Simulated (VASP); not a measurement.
# ZrO2: O into a neighbouring O vacancy, part 2 of 7

How hard is this move in ZrO2: O into a neighbouring O vacancy? Both ends are relaxed first, then a band of images between them. The start is a cell from a database of measured crystal structures.

VASP 6.6.1; PBEsol; plane waves and PAW (Zr_sv, O).

So far. Step 2 (Relax the host): The run ended after 8 ionic steps, 0.014 eV below its first step, once forces and stress met EDIFFG = -0.03.

### Step 3. Relax the start

System of this step: Zr16O31. The cell holds 47 atoms: 16 Zr and 31 O. Its edges and angles: a = 9.528 Å, b = 8.519 Å, c = 9.528 Å, α = 110.9°, β = 113.7°, γ = 108.2°. It derives from ZrO2. Nearest the centre at fractional (0.573, 0.621, 0.261): O41 at 1.28 Å, Zr1 at 1.74 Å, Zr14 at 1.75 Å, O34 at 2.57 Å, Zr7 at 2.71 Å, O36 at 2.72 Å, O29 at 2.74 Å, O32 at 2.87 Å. The cell carries charge +2.

A path needs two true minima; the start is relaxed with symmetry off.

This cell carries charge +2, set by NELECT and balanced by a uniform background.

Contents of INCAR:

```
SYSTEM = Zr16O31
PREC = Normal
ENCUT = 400
EDIFF = 1E-05
NELM = 120
ISMEAR = 0
SIGMA = 0.05
LREAL = Auto
ALGO = Fast
GGA = PS
NELECT = 376
NBANDS = 222
LASPH = .TRUE.
LORBIT = 11
LWAVE = .FALSE.
LCHARG = .FALSE.
KPAR = 6
IBRION = 2
NSW = 60
ISIF = 2
EDIFFG = -0.05
POTIM = 0.4
MAXMIX = 40
ISYM = 0
```

Contents of POSCAR:

```
Zr16O31
1.0
   -6.0006210792      5.2086720887      5.2580410950
    4.2683271920     -5.2086720887      5.2174029244
    6.0006210792      5.2086720887     -5.2580410950
Zr O
16 31
Direct
    0.5854470147      0.4948413477      0.3692267787
    0.0858168113      0.9918745200      0.3662116864
    0.0850438270      0.4931909189      0.8670560776
    0.5843369788      0.9952235771      0.8676733698
    0.8722025194      0.7540552629      0.8379048471
    0.3729639892      0.2570911889      0.8409573598
    0.3729577990      0.7550609698      0.3377932541
    0.8778476132      0.2582811284      0.3420800343
    0.4127832294      0.5008780674      0.6241638615
    0.9175864593      0.0062317902      0.6327880293
    0.9139239599      0.5098729138      0.1350014344
    0.4192880956      0.0120496113      0.1385670563
    0.1237100208      0.2427957194      0.1560798641
    0.6228972405      0.7421152409      0.1578276378
    0.6245559755      0.2430670776      0.6582058544
    0.1256598523      0.7424838215      0.6602829741
    0.0089302871      0.9583749547      0.1208573180
    0.0070424005      0.4537765100      0.6175342633
    0.5062979130      0.9602587602      0.6178362429
    0.6583916049      0.7927629485      0.7975672513
    0.1600365827      0.2914159221      0.8004175817
    0.1608719870      0.7902943985      0.2981795580
    0.6596988889      0.2902824732      0.3014907414
    0.4951827789      0.5433364568      0.8848652246
    0.9953203924      0.0424826271      0.8820598712
    0.9899111268      0.5419472740      0.3827198133
    0.4940225770      0.0450189451      0.3812937077
    0.3331982089      0.2042072573      0.1967562030
    0.8386996792      0.7067965195      0.2027161767
    0.8403614171      0.2075407187      0.7008994010
    0.3389289814      0.7079995355      0.7020646030
    0.8586088171      0.7084745034      0.5967308389
    0.3582232967      0.2105528106      0.5952675900
    0.3612839047      0.7165833133      0.0956100159
    0.8644963996      0.2164822163      0.0973665618
    0.3773558270      0.5333615281      0.3954545145
    0.8804113800      0.0378864708      0.3998591204
    0.8831888815      0.5381783160      0.8970658266
    0.3805887440      0.0344643479      0.8967397626
    0.1384067362      0.2883989144      0.4032110243
    0.6314885546      0.7834684707      0.4033141386
    0.6420999798      0.2849655244      0.9098374720
    0.1386310259      0.7816693944      0.9024884982
    0.6184169317      0.4642043630      0.6016393832
    0.1182658950      0.9628194337      0.6028091754
    0.1156365922      0.4602319704      0.1005559612
    0.6138271384      0.9615791212      0.1006252533
```

Contents of KPOINTS:

```
Automatic mesh
0
Gamma
2 2 2
0 0 0
```

PAW data sets: Zr_sv and O (PBE family, release 64).

Run with:

```bash
$ mpirun -np 6 vasp_std
```

The log of the run:

```text
[banner, memory and clock lines left out]
running    6 mpi-ranks, on    1 nodes
 distrk:  each k-point on    1 cores,    6 groups
 distr:  one band on    1 cores,    1 groups

 POSCAR found type information on POSCAR ZrO
 POSCAR found :  2 types and      47 ions
|                                                                             |
|           W    W    AA    RRRRR   N    N  II  N    N   GGGG   !!!           |
|           W    W   A  A   R    R  NN   N  II  NN   N  G    G  !!!           |
|           W    W  A    A  R    R  N N  N  II  N N  N  G       !!!           |
|           W WW W  AAAAAA  RRRRR   N  N N  II  N  N N  G  GGG   !            |
|           WW  WW  A    A  R   R   N   NN  II  N   NN  G    G                |
|           W    W  A    A  R    R  N    N  II  N    N   GGGG   !!!           |
|                                                                             |
|     For optimal performance we recommend to set                             |
|       NCORE = 2 up to number-of-cores-per-socket                            |
|     NCORE specifies how many cores store one orbital (NPAR=cpu/NCORE).      |
|     This setting can greatly improve the performance of VASP for DFT.       |
|     The default, NCORE=1 might be grossly inefficient on modern             |
|     multi-core architectures or massively parallel machines. Do your        |
|     Unfortunately you need to use the default for GW and RPA                |
|     calculations (for HF NCORE is supported but not extensively tested      |
|     yet).                                                                   |
|                                                                             |

 [... a notice as in an earlier step ...]

 LDA part: xc-table for (Slater+PW92), standard interpolation
 POSCAR, INCAR and KPOINTS ok, starting setup
 FFT: planning ... GRIDC
 FFT: planning ... GRID_SOFT
 FFT: planning ... GRID
 WAVECAR not read
 entering main loop
       N       E                     dE             d eps       ncg     rms          rms(c)
DAV:   1     0.340985666446E+04    0.34099E+04   -0.18241E+05  3552   0.142E+03
DAV:   2    -0.230595647035E+03   -0.36405E+04   -0.35275E+04  4248   0.448E+02
DAV:   3    -0.542722757135E+03   -0.31213E+03   -0.31050E+03  4392   0.125E+02
DAV:   4    -0.569246128889E+03   -0.26523E+02   -0.26500E+02  5904   0.290E+01
DAV:   5    -0.571673149828E+03   -0.24270E+01   -0.24268E+01  4776   0.573E+00BRMIX: very serious problems
 the old and the new charge density differ
 old charge density:   378.00000 new  375.99999
BRMIX: very serious problems
 the old and the new charge density differ
 old charge density:   378.00000 new  375.99999
BRMIX: very serious problems
 the old and the new charge density differ
 old charge density:   378.00000 new  375.99999
BRMIX: very serious problems
 the old and the new charge density differ
 old charge density:   378.00000 new  375.99999
BRMIX: very serious problems
 the old and the new charge density differ
 old charge density:   378.00000 new  375.99999
BRMIX: very serious problems
 the old and the new charge density differ
 old charge density:   378.00000 new  375.99999
    0.105E+02
RMM:   6    -0.481062363402E+03    0.90611E+02   -0.40106E+02  3597   0.350E+01    0.485E+01
RMM:   7    -0.486781043881E+03   -0.57187E+01   -0.10326E+02  5385   0.130E+01    0.192E+01
RMM:   8    -0.486542592894E+03    0.23845E+00   -0.40684E+01  3916   0.117E+01    0.130E+01
RMM:   9    -0.484621744136E+03    0.19208E+01   -0.39001E+00  4418   0.515E+00    0.333E+00
RMM:  10    -0.484772258314E+03   -0.15051E+00   -0.55385E+00  5142   0.376E+00    0.272E+00
RMM:  11    -0.484775823429E+03   -0.35651E-02   -0.16354E+00  5425   0.217E+00    0.953E-01
RMM:  12    -0.484868096240E+03   -0.92273E-01   -0.88891E-01  6358   0.137E+00    0.142E+00
RMM:  13    -0.484862776729E+03    0.53195E-02   -0.36792E-01  5949   0.101E+00    0.348E-01
RMM:  14    -0.484878593155E+03   -0.15816E-01   -0.18388E-01  6430   0.545E-01    0.346E-01
RMM:  15    -0.484882635951E+03   -0.40428E-02   -0.46689E-02  6430   0.310E-01    0.190E-01
RMM:  16    -0.484884467388E+03   -0.18314E-02   -0.19570E-02  6404   0.237E-01    0.203E-01
RMM:  17    -0.484884755985E+03   -0.28860E-03   -0.14030E-02  6260   0.230E-01    0.261E-01
RMM:  18    -0.484885165083E+03   -0.40910E-03   -0.53430E-03  6267   0.110E-01    0.192E-01
RMM:  19    -0.484885328516E+03   -0.16343E-03   -0.23190E-03  6233   0.718E-02    0.129E-01
RMM:  20    -0.484885375203E+03   -0.46687E-04   -0.71933E-04  6179   0.449E-02    0.997E-02
RMM:  21    -0.484885386891E+03   -0.11688E-04   -0.33045E-04  5785   0.342E-02    0.386E-02
WARNING in EDDRMM: call to ZHEGV failed, returncode =   8  4     56
WARNING in EDDRMM: call to ZHEGV failed, returncode =   8  4     29
WARNING in EDDRMM: call to ZHEGV failed, returncode =   8  4     32
WARNING in EDDRMM: call to ZHEGV failed, returncode =   8  4     33
RMM:  22    -0.484885401057E+03   -0.14166E-04   -0.16408E-04  5074   0.207E-02    0.268E-02
WARNING in EDDRMM: call to ZHEGV failed, returncode =   6  3     60
RMM:  23    -0.484885406536E+03   -0.54792E-05   -0.67712E-05  3516   0.148E-02
   1 F= -.48488541E+03 E0= -.48488541E+03  d E =-.484885E+03
 curvature:   0.00 expect dE= 0.000E+00 dE for cont linesearch  0.000E+00
 trial: gam= 0.00000 g(F)=  0.428E+01 g(S)=  0.000E+00 ort = 0.000E+00 (trialstep = 0.100E+01)
 search vector abs. value=  0.428E+01
 bond charge predicted
       N       E                     dE             d eps       ncg     rms          rms(c)
DAV:   1    -0.484491156706E+03    0.39424E+00   -0.76969E+02  3716   0.740E+01    0.117E+01
RMM:   2    -0.488302416454E+03   -0.38113E+01   -0.35592E+01  3712   0.149E+01    0.207E+01
RMM:   3    -0.491984070405E+03   -0.36817E+01   -0.26850E+01  4279   0.168E+01    0.375E+01
RMM:   4    -0.488615461189E+03    0.33686E+01   -0.38511E+00  4442   0.563E+00    0.184E+01
RMM:   5    -0.487330721312E+03    0.12847E+01   -0.14850E+01  4724   0.104E+01    0.101E+01
RMM:   6    -0.487706860586E+03   -0.37614E+00   -0.24431E+00  5544   0.345E+00    0.124E+01
RMM:   7    -0.486883134414E+03    0.82373E+00   -0.10422E+00  4275   0.257E+00    0.727E+00
RMM:   8    -0.486672889196E+03    0.21025E+00   -0.12051E+00  4349   0.245E+00    0.333E+00
RMM:   9    -0.486687522742E+03   -0.14634E-01   -0.33049E-01  5408   0.134E+00    0.139E+00
RMM:  10    -0.486704646476E+03   -0.17124E-01   -0.45292E-02  4907   0.596E-01    0.244E+00
RMM:  11    -0.486708306535E+03   -0.36601E-02   -0.43276E-02  5351   0.515E-01    0.156E+00
RMM:  12    -0.486694407908E+03    0.13899E-01   -0.34779E-02  4985   0.511E-01    0.620E-01
RMM:  13    -0.486695684058E+03   -0.12762E-02   -0.61944E-02  5392   0.528E-01    0.567E-01
RMM:  14    -0.486694264432E+03    0.14196E-02   -0.71518E-03  4890   0.219E-01    0.278E-01
RMM:  15    -0.486694346604E+03   -0.82172E-04   -0.58767E-03  5545   0.159E-01    0.746E-02
WARNING in EDDRMM: call to ZHEGV failed, returncode =   8  4    129
RMM:  16    -0.486694437063E+03   -0.90459E-04   -0.13990E-03  6209   0.670E-02    0.596E-02
RMM:  17    -0.486694487664E+03   -0.50601E-04   -0.66710E-04  6192   0.395E-02    0.416E-02
WARNING in EDDRMM: call to ZHEGV failed, returncode =   8  4    139
WARNING in EDDRMM: call to ZHEGV failed, returncode =   8  4    142
RMM:  18    -0.486694525375E+03   -0.37712E-04   -0.33866E-04  5437   0.401E-02    0.732E-02
WARNING in EDDRMM: call to ZHEGV failed, returncode =   8  4     88
RMM:  19    -0.486694507610E+03    0.17765E-04   -0.19097E-04  5042   0.290E-02    0.147E-02
RMM:  20    -0.486694512668E+03   -0.50578E-05   -0.82794E-05  4282   0.157E-02
   2 F= -.48669451E+03 E0= -.48669451E+03  d E =-.180911E+01
[...]
WARNING in EDDRMM: call to ZHEGV failed, returncode =   8  4     78
[...]
WARNING in EDDRMM: call to ZHEGV failed, returncode =   6  3     65
[... from here on, the cycles between the ionic steps are left out ...]
   3 F= -.48676474E+03 E0= -.48676474E+03  d E =-.187933E+01
   4 F= -.48718049E+03 E0= -.48718049E+03  d E =-.415758E+00
[...]
WARNING in EDDRMM: call to ZHEGV failed, returncode =   8  4     84
   5 F= -.48721800E+03 E0= -.48721800E+03  d E =-.453268E+00
[...]
WARNING in EDDRMM: call to ZHEGV failed, returncode =   6  3    131
   6 F= -.48738947E+03 E0= -.48738947E+03  d E =-.171469E+00
[...]
WARNING in EDDRMM: call to ZHEGV failed, returncode =   8  4     70
   7 F= -.48739108E+03 E0= -.48739108E+03  d E =-.173080E+00
   8 F= -.48748371E+03 E0= -.48748371E+03  d E =-.926294E-01
   9 F= -.48749668E+03 E0= -.48749668E+03  d E =-.105595E+00
[...]
WARNING in EDDRMM: call to ZHEGV failed, returncode =   8  4     65
[...]
WARNING in EDDRMM: call to ZHEGV failed, returncode =   8  4     66
  10 F= -.48753976E+03 E0= -.48753976E+03  d E =-.430794E-01
  11 F= -.48754174E+03 E0= -.48754174E+03  d E =-.450621E-01
[...]
WARNING in EDDRMM: call to ZHEGV failed, returncode =   8  4     69
[...]
WARNING in EDDRMM: call to ZHEGV failed, returncode =   8  4     69
WARNING in EDDRMM: call to ZHEGV failed, returncode =   8  4     76
WARNING in EDDRMM: call to ZHEGV failed, returncode =   6  3    101
  12 F= -.48756584E+03 E0= -.48756584E+03  d E =-.240977E-01
  13 F= -.48756589E+03 E0= -.48756589E+03  d E =-.241519E-01
[...]
WARNING in EDDRMM: call to ZHEGV failed, returncode =   6  3    147
[...]
WARNING in EDDRMM: call to ZHEGV failed, returncode =   8  4    104
[...]
WARNING in EDDRMM: call to ZHEGV failed, returncode =   8  4     75
  14 F= -.48758082E+03 E0= -.48758082E+03  d E =-.149264E-01
  15 F= -.48758186E+03 E0= -.48758186E+03  d E =-.159624E-01
[...]
WARNING in EDDRMM: call to ZHEGV failed, returncode =   8  4    159
[...]
WARNING in EDDRMM: call to ZHEGV failed, returncode =   6  3     76
WARNING in EDDRMM: call to ZHEGV failed, returncode =   8  4    101
[...]
WARNING in EDDRMM: call to ZHEGV failed, returncode =   6  3    167
[...]
WARNING in EDDRMM: call to ZHEGV failed, returncode =   6  3    136
[...]
WARNING in EDDRMM: call to ZHEGV failed, returncode =   6  3    144
  16 F= -.48758947E+03 E0= -.48758947E+03  d E =-.761454E-02
  17 F= -.48758948E+03 E0= -.48758948E+03  d E =-.762420E-02
[...]
WARNING in EDDRMM: call to ZHEGV failed, returncode =   6  3    119
[...]
WARNING in EDDRMM: call to ZHEGV failed, returncode =   8  4    114
WARNING in EDDRMM: call to ZHEGV failed, returncode =   8  4    126
WARNING in EDDRMM: call to ZHEGV failed, returncode =   8  4    140
  18 F= -.48759415E+03 E0= -.48759415E+03  d E =-.466804E-02
  19 F= -.48759452E+03 E0= -.48759452E+03  d E =-.503890E-02
[...]
WARNING in EDDRMM: call to ZHEGV failed, returncode =   8  4    113
[...]
WARNING in EDDRMM: call to ZHEGV failed, returncode =   8  4     65
[...]
WARNING in EDDRMM: call to ZHEGV failed, returncode =   6  3     74
[...]
WARNING in EDDRMM: call to ZHEGV failed, returncode =   6  3     75
  20 F= -.48759687E+03 E0= -.48759687E+03  d E =-.235452E-02
  21 F= -.48759691E+03 E0= -.48759691E+03  d E =-.238657E-02
[...]
WARNING in EDDRMM: call to ZHEGV failed, returncode =   8  4     79
[...]
WARNING in EDDRMM: call to ZHEGV failed, returncode =   6  3     79
  22 F= -.48759901E+03 E0= -.48759901E+03  d E =-.210235E-02
[...]
WARNING in EDDRMM: call to ZHEGV failed, returncode =   6  3     79
[...]
WARNING in EDDRMM: call to ZHEGV failed, returncode =   6  3    171
WARNING in EDDRMM: call to ZHEGV failed, returncode =   6  3    178
  23 F= -.48759910E+03 E0= -.48759910E+03  d E =-.219218E-02
  24 F= -.48760031E+03 E0= -.48760031E+03  d E =-.121059E-02
[...]
WARNING in EDDRMM: call to ZHEGV failed, returncode =   6  3    141
  25 F= -.48760076E+03 E0= -.48760076E+03  d E =-.166076E-02
 curvature:  -3.78 expect dE=-0.712E-02 dE for cont linesearch -0.229E-05
 trial: gam= 0.29201 g(F)=  0.189E-02 g(S)=  0.000E+00 ort = 0.887E-04 (trialstep = 0.824E+00)
 search vector abs. value=  0.304E-02
 bond charge predicted
       N       E                     dE             d eps       ncg     rms          rms(c)
DAV:   1    -0.487601299706E+03   -0.54755E-03   -0.42877E-01  3668   0.172E+00    0.140E-01
RMM:   2    -0.487601981102E+03   -0.68140E-03   -0.73843E-03  3590   0.222E-01    0.118E-01
RMM:   3    -0.487601931968E+03    0.49134E-04   -0.12343E-03  5273   0.692E-02    0.852E-02
RMM:   4    -0.487601883970E+03    0.47998E-04   -0.29669E-04  5411   0.309E-02    0.578E-02
RMM:   5    -0.487601873480E+03    0.10490E-04   -0.10933E-04  4005   0.158E-02    0.444E-02
WARNING in EDDRMM: call to ZHEGV failed, returncode =   6  3    156
RMM:   6    -0.487601867235E+03    0.62450E-05   -0.78746E-05  4048   0.123E-02
  26 F= -.48760187E+03 E0= -.48760187E+03  d E =-.110904E-02
 trial-energy change:   -0.001109  1 .order   -0.001091   -0.001574   -0.000608
 step:   1.3414(harm=  1.3414)  dis= 0.00468  next Energy=  -487.602040 (dE=-0.128E-02)
 reached required accuracy - stopping structural energy minimisation
```

Run time: 25 min. Hardware: 6 MPI ranks of Intel Xeon 6975P-C (Granite Rapids), shared host; peak memory 4 GiB.

[end of part 2 of 7]

[Lines on the potential files, build, host, timing and source positions are cut from VASP's logs without a mark.]

[Logs are printed without paths, hosts, clocks, repeated set-up lines and the standing remarks that a program may print on its own settings, such as how far it seeks lower states.]

[Hosts, paths, dates, database ids (printed as entryN), source tags and the programs' standing remarks are cut or masked in the printed files.]

[Runs that stopped without an error message from VASP are left out.]
